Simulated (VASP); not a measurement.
# LiMg (R-3m) in VASP: a series of runs, part 2 of 2

VASP 6.6.1.

### Step 4. Single point, PBEsol

This run uses another cell than the first one, of 18.92 Å³/atom.

File INCAR:

```
SYSTEM = LiMg
PREC = Accurate ; ENCUT = 520
EDIFF = 1E-6 ; ISMEAR = -1
SIGMA = 0.05 ; LREAL = .False.
LASPH = .True. ; NELM = 80
ALGO = Normal ; ISIF = 2
LWAVE = .False. ; LCHARG = .False.
GGA = PS ; NBANDS = 10
```

File KPOINTS:

```
Automatic mesh
0
Gamma
  14 14 14
  0 0 0
```

File POSCAR:

```
LiMg
1.0
    1.4978480808      0.8647829927      4.8701204304
   -1.4978480808      0.8647829927      4.8701204304
    0.0000000000     -1.7295659853      4.8701204304
Li Mg
1 1
Direct
    0.0000000000      0.0000000000      0.0000000000
    0.5000000000      0.5000000000      0.5000000000
```

Potentials or basis: VASP PAW PBE potentials, release 64 (Li_sv, Mg).

Run with:

```console
> cat potpaw_PBE.64/Li_sv/POTCAR potpaw_PBE.64/Mg/POTCAR > POTCAR
> mpirun -np 1 vasp_std > vasp.out
```

OUTCAR:

```text
SYSTEM = LiMg
   PREC = Accurate
   ENCUT = 520
   EDIFF = 1E-6
   ISMEAR = -1
   LREAL = .False.
   LASPH = .True.
   NELM = 80
   ISIF = 2
   GGA = PS

 ion  position               nearest neighbor table
   1  0.000  0.000  0.000-   2 2.99   2 2.99   2 2.99   2 2.99   2 2.99   2 2.99
   2  0.500  0.500  0.500-   1 2.99   1 2.99   1 2.99   1 2.99   1 2.99   1 2.99

  LATTYP: Found a trigonal (rhomboedric) cell.
 ALAT       =     5.1681206937
 COS(alpha) =     0.8320034994

  Lattice vectors:

[... 489 lines left out ...]
      5       8.9988      0.00000
      6      10.4224      0.00000
      7      11.3881      0.00000
      8      12.9420      0.00000
      9      16.6574      0.00000
     10      17.2163      0.00000

 [... further k-points ...]
[... 5 lines left out ...]
  --------------------------------------------------------------------------------------
  -------------------------------------------------------------------------------------
  Total        0.6938180      0.6938180      0.6891185      0.0000000      0.0000000      0.0000000
  in kB       29.3690749     29.3690749     29.1701490      0.0000000      0.0000000      0.0000000
  external PRESSURE =      29.3027662 kB  Pullay stress =       0.0000000 kB

 VOLUME and BASIS-vectors are now :
 -----------------------------------------------------------------------------
  energy-cutoff  :      520.00
  volume of cell :       37.85
      direct lattice vectors                 reciprocal lattice vectors
     1.497848081  0.864782993  4.870120430     0.333812225  0.192726578  0.068444577
    -1.497848081  0.864782993  4.870120430    -0.333812225  0.192726578  0.068444577
     0.000000000 -1.729565985  4.870120430     0.000000000 -0.385453155  0.068444577

 POSITION                                       TOTAL-FORCE (eV/Angst)
 -----------------------------------------------------------------------------------
      0.00000      0.00000      0.00000         0.000000      0.000000     -0.000000
      0.00000      0.00000      7.30518        -0.000000     -0.000000      0.000000
 -----------------------------------------------------------------------------------
    total drift:                               -0.000000     -0.000000     -0.000000

  FREE ENERGIE OF THE ION-ELECTRON SYSTEM (eV)
  ---------------------------------------------------
  free  energy   TOTEN  =        -3.7254288529 eV

  energy  without entropy=       -3.7189993999  energy(sigma->0) =       -3.72221413
```

OSZICAR:

```text
N       E                     dE             d eps       ncg     rms          rms(c)
DAV:   1     0.241447605857E+01    0.24145E+01   -0.12959E+03  5760   0.370E+02
DAV:   2    -0.358129544742E+01   -0.59958E+01   -0.58347E+01  7666   0.620E+01
DAV:   3    -0.380762687219E+01   -0.22633E+00   -0.22489E+00  7660   0.827E+00
DAV:   4    -0.381454155111E+01   -0.69147E-02   -0.69117E-02  7412   0.137E+00
DAV:   5    -0.381467955783E+01   -0.13801E-03   -0.13800E-03  7560   0.177E-01    0.959E-01
DAV:   6    -0.374558999834E+01    0.69090E-01   -0.13247E-01  6474   0.643E-01    0.543E-01
DAV:   7    -0.372703703344E+01    0.18553E-01   -0.58920E-02  7090   0.479E-01    0.202E-01
DAV:   8    -0.372543623537E+01    0.16008E-02   -0.84667E-04  6702   0.172E-01    0.159E-02
DAV:   9    -0.372543020048E+01    0.60349E-05   -0.85266E-05  7836   0.419E-02    0.123E-02
DAV:  10    -0.372542889761E+01    0.13029E-05   -0.33313E-06  7540   0.119E-02    0.284E-03
DAV:  11    -0.372542885292E+01    0.44687E-07   -0.42666E-07  3910   0.413E-03
   1 F= -.37254289E+01 E0= -.37222141E+01  d E =-.642945E-02
```

stdout:

```text
POSCAR found type information on POSCAR LiMg
 POSCAR found :  2 types and       2 ions
 scaLAPACK will be used
 -----------------------------------------------------------------------------
|                                                                             |
|                                                                             |
|     You enforced a specific xc type in the INCAR file but a different       |
|     I HOPE YOU KNOW WHAT YOU ARE DOING!                                     |
|                                                                             |
 -----------------------------------------------------------------------------

 LDA part: xc-table for (Slater+PW92), standard interpolation
 POSCAR, INCAR and KPOINTS ok, starting setup
 FFT: planning ... GRIDC
 FFT: planning ... GRID_SOFT
 FFT: planning ... GRID
 WAVECAR not read
 entering main loop
```

Wall time 5.1 min (1 thread of Intel Xeon 8259CL, shared host); peak memory 0.32 GiB.

Results:

| Property | Result |
| --- | --- |
| Free energy | -3.7254 eV |
| Band gap on the k mesh | zero (an odd number of electrons rules out a gap without spin polarisation) |

Caveat: the cutoff is under 1.25 times the usual one of these potentials, so pressure, stress and relaxed cells hold a basis-set (Pulay) error; the PAW data sets were made with another functional, which shifts forces and pressure a little.

### Step 5. Single point, PBEsol (18.92 Å³/atom)

This run uses another cell than the first one, of 18.92 Å³/atom.

File INCAR:

```
PREC = Accurate
ENCUT = 520
EDIFF = 1E-6
ISMEAR = -1
SIGMA = 0.05
LREAL = False
LASPH = True
NELM = 60
ALGO = Normal
ISIF = 2
LWAVE = False
LCHARG = True
GGA = PS
LELF = True
LVHAR = True
NBANDS = 10
```

File KPOINTS:

```
Automatic mesh
0
Gamma
  14 14 14
```

POSCAR is that of step 4.

Run with:

```console
> cat potpaw_PBE.64/Li_sv/POTCAR potpaw_PBE.64/Mg/POTCAR > POTCAR
> mpirun -np 1 vasp_std > vasp.out
```

Run time: 5.6 min. Hardware: 1 thread of Intel Xeon 8259CL, shared host; peak memory 0.32 GiB.

It converged, with:

```yaml
Free_energy: -3.7254 eV
Band_gap_on_the_k_mesh: zero (an odd number of electrons rules out a gap without spin polarisation)
```

Levels at points of the mesh, in eV from the Fermi level:
| k point | band 1 | band 2 | band 3 | band 4 | band 5 | band 6 | band 7 | band 8 |
| --- | --- | --- | --- | --- | --- | --- | --- | --- |
| (0.00, 0.00, 0.00) | -45.58 | -6.08 | -0.98 | 1.31 | 13.38 | 13.38 | 13.62 | 13.62 |
| (0.50, 0.00, 0.00) | -45.56 | -1.05 | -0.81 | 2.56 | 3.98 | 6.39 | 8.49 | 9.56 |
| (0.50, 0.50, 0.00) | -45.56 | -1.12 | 0.33 | 0.82 | 3.24 | 8.46 | 8.49 | 8.52 |
| (0.50, 0.50, 0.50) | -45.58 | -5.58 | -3.17 | 6.21 | 8.12 | 12.40 | 12.40 | 14.96 |

Caveat: the cutoff is under 1.25 times the usual one of these potentials, so pressure, stress and relaxed cells hold a basis-set (Pulay) error; the PAW data sets were made with another functional, which shifts forces and pressure a little.
